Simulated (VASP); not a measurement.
A run of VASP 6.6.1:

File INCAR:

```
SYSTEM = CSO
PREC = Accurate
ENCUT = 520
EDIFF = 1E-6
ISMEAR = 0
SIGMA = 0.03
LREAL = .False.
LASPH = .True.
NELM = 100
ALGO = Normal
ISIF = 2
LWAVE = .False.
LCHARG = .False.
GGA = PE
NBANDS = 15
```

KPOINTS

```
Automatic mesh
0
Gamma
  4 4 4
  0 0 0
```

POSCAR

```
CSO
1.0
    2.6007160000     -3.6278610000      0.0000000000
    2.6007160000      3.6278610000      0.0000000000
   -0.9309900000      0.0000000000      4.1416230000
C S O
1 1 1
Direct
    0.5803870000      0.5803870000      0.2483450000
    0.3116820000      0.3116820000      0.9985050000
    0.7837420000      0.7837420000      0.4364290000
```

Potentials or basis: VASP PAW PBE potentials, release 64 (C, S, O).

Run with:

```bash
$ cat potpaw_PBE.64/C/POTCAR potpaw_PBE.64/S/POTCAR potpaw_PBE.64/O/POTCAR > POTCAR
$ mpirun -np 1 vasp_std > vasp.out
```

Hardware: 1 thread of Intel(R) Xeon(R) 6975P-C (Granite Rapids), on a shared host.

Estimate the wall time of this run.

Wall time 14 s on 1 thread of Intel(R) Xeon(R) 6975P-C (Granite Rapids) (shared host), peak memory 0.2 GiB. Counts: scf iterations 14, k points 24.
